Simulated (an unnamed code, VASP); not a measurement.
**ZrNi (Cmcm): VASP beside the unnamed code**

Aim: how closely do two programs agree when they are given the same cell, functional and k mesh? The cell is taken from a series of runs on this material, whose earlier steps may have relaxed, scaled, displaced or heated it; both programs get it as it stands.

Program: the unnamed code. Level of theory: plane waves, with VASP 6.6.1 beside it; r2SCAN. Results are calculated unless marked as measured.

## 1. The structure

The structure is orthorhombic, space group Cmcm (No. 63). Conventional cell: a = 3.263 Å, b = 10.042 Å, c = 4.037 Å, α = 90.00°, β = 90.00°, γ = 90.00°. Zr has 7 Ni at 2.65 to 2.80 Å nearest. Ni has 2 Ni at 2.62 Å and 7 Zr at 2.65 to 2.80 Å nearest. Farther neighbours are not listed.

## 2. The unnamed code: relaxation of cell and atoms, r2SCAN

The unnamed code runs on its PAW soft_1 files.

The relaxed volume is the usual yardstick between codes: in a stiff, nearly cubic crystal its relative difference is about their pressure difference at one cell divided by the bulk modulus.

The input, input.yaml:

```yaml
crystal:
  lattice:
    - [1.631257, -5.0211193, 0.0]
    - [1.631257, 5.0211193, 0.0]
    - [0.0, 0.0, 4.0372264]
  atoms:
    - { symbol: Zr, position: [0.63782969, 0.36217031, 0.25] }
    - { symbol: Zr, position: [0.36217031, 0.63782969, 0.75] }
    - { symbol: Ni, position: [0.91682897, 0.08317103, 0.25] }
    - { symbol: Ni, position: [0.08317103, 0.91682897, 0.75] }
basis:
  ecutwfc: 500
  xc_grid: 2
hamiltonian:
  xc: r2scan
  pseudopotentials: { kind: paw, paw: { folder: soft_1 } }
kpoints:
  mp_grid: { grid: [12, 12, 10] }
scf:
  occupations: { method: fermi_dirac, width: 0.05 }
  max_iter: 150
output:
  forces: true
  stress: true
relax:
  f_tol: 0.01
  max_steps: 60
  cell: {}
checkpoint:
  write: "../r2scan.run"
  compress: false
  write_wavefunctions: false
  write_every: 100000
```

Command:

```console
> dft run input.yaml --threads 4 --pin off --max-ram 6594MiB --backend cpu --events-out ev --progress --plain --runs-dir out
```

Numbers of over 12 decimals in the logs are rounded to 6 here.

The log of the run:

```text
Engine: dft, aarch64-unknown-linux-gnu
Pseudopotentials: kind: paw
Pseudopotential: Zr, paw, valence charge 12, recommended cutoff 500 eV (meta_gga), soft_1/Zr.paw
Pseudopotential: Ni, paw, valence charge 18, recommended cutoff 500 eV (meta_gga), soft_1/Ni.paw
Functional definition: r2SCAN
  parameter k0 = 0.174
  parameter k1 = 0.065
  parameter a1 = 4.9479
  exchange = r2scan_x(k0 = k0, k1 = k1, a1 = a1)
  correlation = r2scan_c
Crystal: 4 atoms, lattice volume = 66.136 Å³
Basis set: ecut = 500 eV, 1677 PW (Γ), exchange–correlation on 80×80×60 points (8 copies of the dense FFT grid, shifted against one another)
Bands: 36, of which v1, the nominal top of the filled ones, is band 30 counted from 1 (29 counted from 0)
Symmetry: 8 space group operations
Space group: Cmcm (ITA 63), of the structure as read, at distance tolerance 4.0e-5 Å
k-points: 258 of 1440
Non-local potential: Zr, projectors of the file, l = 0: 3, l = 1: 2, l = 2: 2, l = 3: 1
Non-local potential: Ni, projectors of the file, l = 0: 3, l = 1: 2, l = 2: 3, l = 3: 1
PAW form: soft (Blöchl's): semilocal exchange-correlation on the pseudo side does not see the compensation charge
PAW frozen core: Zr, regenerated for the run's functional (the file was generated under x = pbe(κ = 0.804, μ = 0.219515), c = pbe(β = 0.066725))
PAW frozen core: Ni, regenerated for the run's functional (the file was generated under x = pbe(κ = 0.804, μ = 0.219515), c = pbe(β = 0.066725))
PAW one-centre angular grid: Zr, 590 points (default); XC on 160 Gauss nodes
PAW one-centre angular grid: Ni, 590 points (default); XC on 160 Gauss nodes
Initial density: superposition of atomic densities (chi_scale 0.1, normalization cell, long waves kept (reshape's long-wave potential 0.00 eV rms))
Initial wavefunctions: pseudopotential atomic-orbital guess
Functional: x = r2scan, c = r2scan; τ floored in thin density (d = 2e-4 eV/Å³)
SCF iter   1: F=—  HF=-20082.546411 eV  |F-HF|=—  |Δ(HF+E_count)|=         —  Δρ=6.97e-2  dr2=1.89e0  dr2_τ=1.02e-1  ethr=3.10e-3  ⟨swp⟩=5.6  Hψ=31462  notcnv=0
preconditioner: auto → Kerker (q_TF=auto, 2.684 Å⁻¹)  [metal: Δε(μ)=0.027 eV  Ē_g=11.869 eV  σ=0.050 eV  W_gap=0.13  n_scr=22 (ndim 8)  ℏωp=28.9 eV  f_vac=0.000  D(μ)=1.88/eV (n_scr^D=12)]
SCF iter   2: F=—  HF=-20083.029599 eV  |F-HF|=—  |Δ(HF+E_count)|=   4.83e-1  Δρ=1.06e-1  dr2=6.05e0  dr2_τ=2.24e-2  ethr=3.10e-3  ⟨swp⟩=2.1  Hψ=16589  notcnv=0  defer=38  recentre
SCF iter   3: F=—  HF=-20082.534442 eV  |F-HF|=—  |Δ(HF+E_count)|=   4.95e-1  Δρ=2.65e-2  dr2=4.19e-1  dr2_τ=1.33e-2  ethr=3.10e-3  ⟨swp⟩=2.3  Hψ=15699  notcnv=0  defer=25
SCF iter   4: F=—  HF=-20082.540080 eV  |F-HF|=—  |Δ(HF+E_count)|=   5.64e-3  Δρ=1.38e-2  dr2=1.51e-1  dr2_τ=4.41e-3  ethr=6.99e-4  ⟨swp⟩=2.9  Hψ=17978  notcnv=0  defer=32
SCF iter   5: F=—  HF=-20082.542375 eV  |F-HF|=—  |Δ(HF+E_count)|=   2.29e-3  Δρ=8.93e-3  dr2=3.53e-2  dr2_τ=4.46e-4  ethr=2.51e-4  ⟨swp⟩=2.9  Hψ=16447  notcnv=0  defer=32
SCF iter   6: F=—  HF=-20082.543783 eV  |F-HF|=—  |Δ(HF+E_count)|=   1.41e-3  Δρ=1.24e-3  dr2=1.18e-3  dr2_τ=7.08e-5  ethr=5.88e-5  ⟨swp⟩=2.7  Hψ=13878  notcnv=0  defer=32
SCF iter   7: F=—  HF=-20082.543888 eV  |F-HF|=—  |Δ(HF+E_count)|=   1.05e-4  Δρ=1.11e-3  dr2=7.86e-4  dr2_τ=6.07e-6  ethr=1.97e-6  ⟨swp⟩=2.0  Hψ=12980  notcnv=0  defer=32
SCF iter   8: F=—  HF=-20082.543867 eV  |F-HF|=—  |Δ(HF+E_count)|=   2.07e-5  Δρ=1.11e-4  dr2=9.20e-6  dr2_τ=4.31e-7  ethr=1.31e-6  ⟨swp⟩=1.2  Hψ=9460  notcnv=0  defer=32
SCF iter   9: F=—  HF=-20082.543873 eV  |F-HF|=—  |Δ(HF+E_count)|=   5.66e-6  Δρ=3.37e-5  dr2=7.53e-7  dr2_τ=5.21e-8  ethr=1.53e-8  ⟨swp⟩=2.0  Hψ=14640  notcnv=0  defer=32
SCF iter  10: F=—  HF=-20082.543873 eV  |F-HF|=—  |Δ(HF+E_count)|=   1.02e-8  Δρ=1.64e-5  dr2=1.28e-7  dr2_τ=1.50e-9  ethr=1.26e-9  ⟨swp⟩=2.0  Hψ=15905  notcnv=0  defer=32
SCF iter  11: F=-20082.543873 eV  HF=-20082.543873 eV  |F-HF|=4.54e-9  |Δ(HF+E_count)|=   4.49e-9  Δρ=4.09e-6  dr2=9.62e-9  dr2_τ=9.75e-11  ethr=1.67e-10  ⟨swp⟩=4.0  Hψ=32875  notcnv=0
SCF 1 converged in 11 iterations: F = -20082.543873 eV  dr2 = 9.62e-9
  greatest PAW one-centre occupation: 1.005 electrons in one spin orbital (limit 2), on the Zr atom at site 1 (counted from 0), in its partial waves of l = 0
relax step   1: F+E_penalty+E_count = -20082.54387266 eV  Δ(F+E_penalty+E_count) = +0.000e0 eV  max|allowed force component| = 3.607e-2 eV/Å  Δτ_max = 0.0000 Å  P = +0.156 GPa  Ω = 66.136 Å³  (11 SCF iters, dr2 threshold 1.00e-7 eV, accepted)
[...]
relax step   2: F+E_penalty+E_count = -20082.54386285 eV  Δ(F+E_penalty+E_count) = +9.815e-6 eV  max|allowed force component| = 5.676e-2 eV/Å  Δτ_max = 0.0073 Å  P = +0.001 GPa  Ω = 66.160 Å³  energy of the carried Pulay correction = -1.755e-5 eV  (8 SCF iters, dr2 threshold 2.52e-7 eV, accepted)
[...]
relax step   3: F+E_penalty+E_count = -20082.54411937 eV  Δ(F+E_penalty+E_count) = -2.565e-4 eV  max|allowed force component| = 5.711e-3 eV/Å  Δτ_max = 0.0040 Å  P = -0.025 GPa  Ω = 66.196 Å³  energy of the carried Pulay correction = -4.407e-5 eV  (7 SCF iters, dr2 threshold 2.01e-7 eV, accepted)
[...]
relax step   4: F+E_penalty+E_count = -20082.54417953 eV  Δ(F+E_penalty+E_count) = -6.016e-5 eV  max|allowed force component| = 9.173e-4 eV/Å  Δτ_max = 0.0004 Å  P = +0.027 GPa  Ω = 66.171 Å³  energy of the carried Pulay correction = -2.554e-5 eV  (5 SCF iters, dr2 threshold 4.63e-8 eV, accepted)
[...]
relax step   5: F+E_penalty+E_count = -20082.54420800 eV  Δ(F+E_penalty+E_count) = -2.847e-5 eV  max|allowed force component| = 8.225e-4 eV/Å  Δτ_max = 0.0000 Å  P = +0.027 GPa  Ω = 66.171 Å³  stress off target by 3.45e-2 GPa  SCF on the basis re-selected at this cell (its energy is not comparable with the rows above)  (7 SCF iters)
basis re-selected at this cell: Δ(F+E_penalty+E_count) = -2.847e-5 eV, ΔP = +0.000 GPa vs the last step (what re-selecting the basis moved, of the pressure what is left beyond the Pulay correction that the steps carried, after the strain that the cell walked since its last selection, with what the two solves' SCF thresholds leave and, on support functions, any second-order correction that the steps lacked; it is no m [...]
SCF converged after 7 iterations
Free energy (F): -20082.544208 eV
Harris-Foulkes:  -20082.544208 eV  (|F-HF|=2.91e-11)
Internal energy: -20082.527086 eV  (E = F + TS)
E sigma→0 (E₀):  -20082.535647 eV
Entropy (-TS):   -0.017122 eV (-4.280 meV/atom)
Fermi energy:    15.755047 eV
--- Per-component energies (eV) ---
  E_band       = -882.506067
  E_kinetic    = 1313.824896
  E_local      = -8395.839956  (includes V_loc(G=0)·N_el)
  E_nonlocal   = -80.743377
  E_hartree    = 4207.585175
  E_xc         = -516.224890
  E_vxc        = -727.603330  (∫ρ·V_xc dr)
  E_paw        = -9302.021395  (= ΣΔE_a)
  E_vpaw       = -1453.646356  (= ΣTr[D̂ρ^β])
  E_aug_tail   = 0.000937  (compensation charges beyond the density's cutoff)
  E_vtau       = 46.331422  (kinetic-family band-sum trace: ∫τ·v_τ [+ j·A + Jᵃ·Aᵃ] dr)
  E_ewald      = -7308.178858
  E_core_change = -0.929618  (= ΣΔE_core)
  E_smearing   = -0.017122  (= −TS)
  E_closure    = -0.000000  (closes the sum)
  Σ components = -20082.544208   (vs F -20082.544208, Δ=0.00e0)
--- Forces (eV/Å), atoms counted from 1 ---
  atom   1  Zr     0.00000000    -0.00007573     0.00000000
  atom   2  Zr    -0.00000000     0.00007573    -0.00000000
  atom   3  Ni     0.00000000    -0.00082255     0.00000000
  atom   4  Ni    -0.00000000     0.00082255    -0.00000000
  max |Σ_I F_I| component: 1.08e-19 eV/Å
--- Stress (GPa, compression-positive) ---
        0.019723      -0.000000       0.000000
       -0.000000       0.034462      -0.000000
        0.000000      -0.000000       0.027373
  P = ⅓ Tr σ = 0.0272 GPa (0.272 kbar)
--- Relaxed structure (4 steps of the walk, 4 accepted, 1 SCFs on fresh bases) ---
  F+E_penalty+E_count = -20082.54420800 eV   max|allowed force component| = 8.225e-4 eV/Å   (the final SCF, on the basis selected at the relaxed cell)
  cell:  # Å, volume = 66.1707 Å³
    - [1.632954, -5.008857, 1.4088006518287693e-19]
    - [1.632954, 5.008857, -1.4088006518288035e-19]
    - [0, -1.132744880987069e-19, 4.045046]
  atoms:
    - { symbol: Zr, position: [0.638139, 0.361861, 0.25] }
    - { symbol: Zr, position: [0.361861, 0.638139, 0.750000] }
    - { symbol: Ni, position: [0.916907, 0.083093, 0.25] }
    - { symbol: Ni, position: [0.083093, 0.916907, 0.750000] }
```

It took 84 s on 4 threads of Arm Neoverse V1, shared host; peak memory 0.86 GiB.

The column dr2 measures how far the density is from self-consistency, as an energy; F and HF (Harris–Foulkes) agree once it is small.

## 3. VASP: relaxation of cell and atoms, r2SCAN

The same cell, functional, mesh and smearing now go to VASP, with its own data sets.

Lines of VASP's logs that name or quote its potential files are left out.

The input, INCAR:

```
SYSTEM = ZrNi
PREC = Accurate
ENCUT = 660
EDIFF = 1E-07
NELM = 120
ISMEAR = -1
SIGMA = 0.05
LREAL = .FALSE.
ALGO = Normal
METAGGA = R2SCAN
LASPH = .TRUE.
NBANDS = 28
LORBIT = 11
LWAVE = .FALSE.
LCHARG = .FALSE.
ISIF = 3
IBRION = 2
NSW = 80
EDIFFG = -0.005
GGA_COMPAT = .FALSE.
NELMIN = 4
LMIXTAU = .TRUE.
KPAR = 2
```

The input, POSCAR:

```
ZrNi
1.0
    1.6312570000     -5.0211190000      0.0000000000
    1.6312570000      5.0211190000      0.0000000000
    0.0000000000      0.0000000000      4.0372260000
Zr Ni
2 2
Direct
    0.6378297348      0.3621702652      0.2500001238
    0.3621702652      0.6378297348      0.7500001238
    0.9168289977      0.0831710023      0.2500001238
    0.0831710023      0.9168289977      0.7500001238
```

The input, KPOINTS:

```
Automatic mesh
0
Gamma
12 12 10
0 0 0
```

The projector-augmented-wave data sets are Zr_sv and Ni (PBE family, release 64).

Command:

```console
> mpirun -np 2 vasp_std
```

The log of the run:

```text
[banner, memory and clock lines left out]
running    2 mpi-ranks, on    1 nodes
 distrk:  each k-point on    1 cores,    2 groups
 distr:  one band on    1 cores,    1 groups

 POSCAR found type information on POSCAR ZrNi
 POSCAR found :  2 types and       4 ions
|                                                                             |
|               ----> ADVICE to this user running VASP <----                  |
|                                                                             |
|     You enforced a specific xc type in the INCAR file but a different       |
|     [... a line on the potential file left out ...]
|     I HOPE YOU KNOW WHAT YOU ARE DOING!                                     |
|                                                                             |

 LDA part: xc-table for (None), standard interpolation
 POSCAR, INCAR and KPOINTS ok, starting setup
 FFT: planning ... GRIDC
 FFT: planning ... GRID_SOFT
 FFT: planning ... GRID
 WAVECAR not read
 entering main loop
       N       E                     dE             d eps       ncg     rms          rms(c)
DAV:   1     0.481184779568E+03    0.48118E+03   -0.25588E+04 14464   0.228E+03
DAV:   2    -0.305405812376E+02   -0.51173E+03   -0.49821E+03 16028   0.520E+02
DAV:   3    -0.826329465282E+02   -0.52092E+02   -0.49301E+02 18864   0.177E+02
DAV:   4    -0.898426984096E+02   -0.72098E+01   -0.71345E+01 25772   0.422E+01
DAV:   5    -0.900638512879E+02   -0.22115E+00   -0.22096E+00 18872   0.827E+00    0.288E+01
DAV:   6    -0.835402729360E+02    0.65236E+01   -0.10329E+02 18972   0.136E+02    0.275E+01
DAV:   7    -0.714275112368E+02    0.12113E+02   -0.33268E+01 18728   0.697E+01    0.544E+00
DAV:   8    -0.706937350680E+02    0.73378E+00   -0.57682E+00 20788   0.180E+01    0.555E+00
DAV:   9    -0.712013411192E+02   -0.50761E+00   -0.14495E+00 21112   0.148E+01    0.148E+00
DAV:  10    -0.711628702945E+02    0.38471E-01   -0.20131E-01 15792   0.356E+00    0.721E-01
DAV:  11    -0.711910443300E+02   -0.28174E-01   -0.15207E-01 15356   0.356E+00    0.801E-01
DAV:  12    -0.712502795034E+02   -0.59235E-01   -0.87847E-02 18188   0.276E+00    0.278E-01
DAV:  13    -0.712586643733E+02   -0.83849E-02   -0.60231E-03 19164   0.706E-01    0.138E-01
DAV:  14    -0.712586494267E+02    0.14947E-04   -0.20925E-03 16476   0.365E-01    0.516E-02
DAV:  15    -0.712591490629E+02   -0.49964E-03   -0.51829E-04 17104   0.179E-01    0.155E-02
DAV:  16    -0.712591908773E+02   -0.41814E-04   -0.74530E-05 22192   0.698E-02    0.106E-02
DAV:  17    -0.712591807074E+02    0.10170E-04   -0.72157E-06 19800   0.261E-02    0.664E-03
DAV:  18    -0.712591901535E+02   -0.94461E-05   -0.36331E-06 16364   0.172E-02    0.557E-03
DAV:  19    -0.712591914657E+02   -0.13122E-05   -0.26689E-06 18900   0.169E-02    0.234E-03
DAV:  20    -0.712591913768E+02    0.88880E-07   -0.17445E-07 10968   0.344E-03
   1 F= -.71259191E+02 E0= -.71250544E+02  d E =-.712592E+02
[...]
2 F= -.71259475E+02 E0= -.71250761E+02  d E =-.283418E-03
[...]
3 F= -.71259481E+02 E0= -.71250754E+02  d E =-.289952E-03
 curvature:  -0.59 expect dE=-0.215E-03 dE for cont linesearch -0.102E-07
 trial: gam= 0.74219 g(F)=  0.852E-05 g(S)=  0.355E-03 ort =-0.293E-05 (trialstep = 0.812E+00)
 search vector abs. value=  0.632E-03
 bond charge predicted
       N       E                     dE             d eps       ncg     rms          rms(c)
DAV:   1    -0.712620138135E+02   -0.25325E-02   -0.94105E-02 14684   0.292E+00    0.494E-01
DAV:   2    -0.712691143823E+02   -0.71006E-02   -0.65651E-02 18620   0.334E+00    0.935E-01
DAV:   3    -0.712596830389E+02    0.94313E-02   -0.34992E-02 19208   0.244E+00    0.141E-01
DAV:   4    -0.712596392933E+02    0.43746E-04   -0.31711E-03 21244   0.373E-01    0.116E-01
DAV:   5    -0.712596389436E+02    0.34972E-06   -0.20722E-04 19628   0.141E-01    0.731E-02
DAV:   6    -0.712595877988E+02    0.51145E-04   -0.11688E-04 19684   0.810E-02    0.193E-02
DAV:   7    -0.712596227297E+02   -0.34931E-04   -0.26259E-05 17572   0.411E-02    0.785E-03
DAV:   8    -0.712596258984E+02   -0.31686E-05   -0.84573E-06 19868   0.279E-02    0.338E-03
DAV:   9    -0.712596259367E+02   -0.38327E-07   -0.21270E-06 16392   0.130E-02    0.155E-03
DAV:  10    -0.712596261763E+02   -0.23954E-06   -0.69453E-07 16592   0.775E-03    0.361E-04
DAV:  11    -0.712596261929E+02   -0.16668E-07   -0.60368E-08  8356   0.247E-03
   4 F= -.71259626E+02 E0= -.71250855E+02  d E =-.144864E-03
 trial-energy change:   -0.000145  1 .order   -0.000137   -0.000293    0.000020
 step:   0.7664(harm=  0.7598)  dis= 0.00111  next Energy=   -71.259627 (dE=-0.145E-03)
 reached required accuracy - stopping structural energy minimisation
```

[end of part 1 of 2]

[Lines on the potential files, build, host, timing and source positions are cut from VASP's logs without a mark.]

[Logs are printed without paths, hosts, clocks, repeated set-up lines and the standing remarks that a program may print on its own settings, such as how far it seeks lower states.]

[Hosts, paths, dates, database ids (printed as entryN), source tags and the programs' standing remarks are cut or masked in the printed files.]

[VASP runs that did not converge can be left out without a line of their own.]
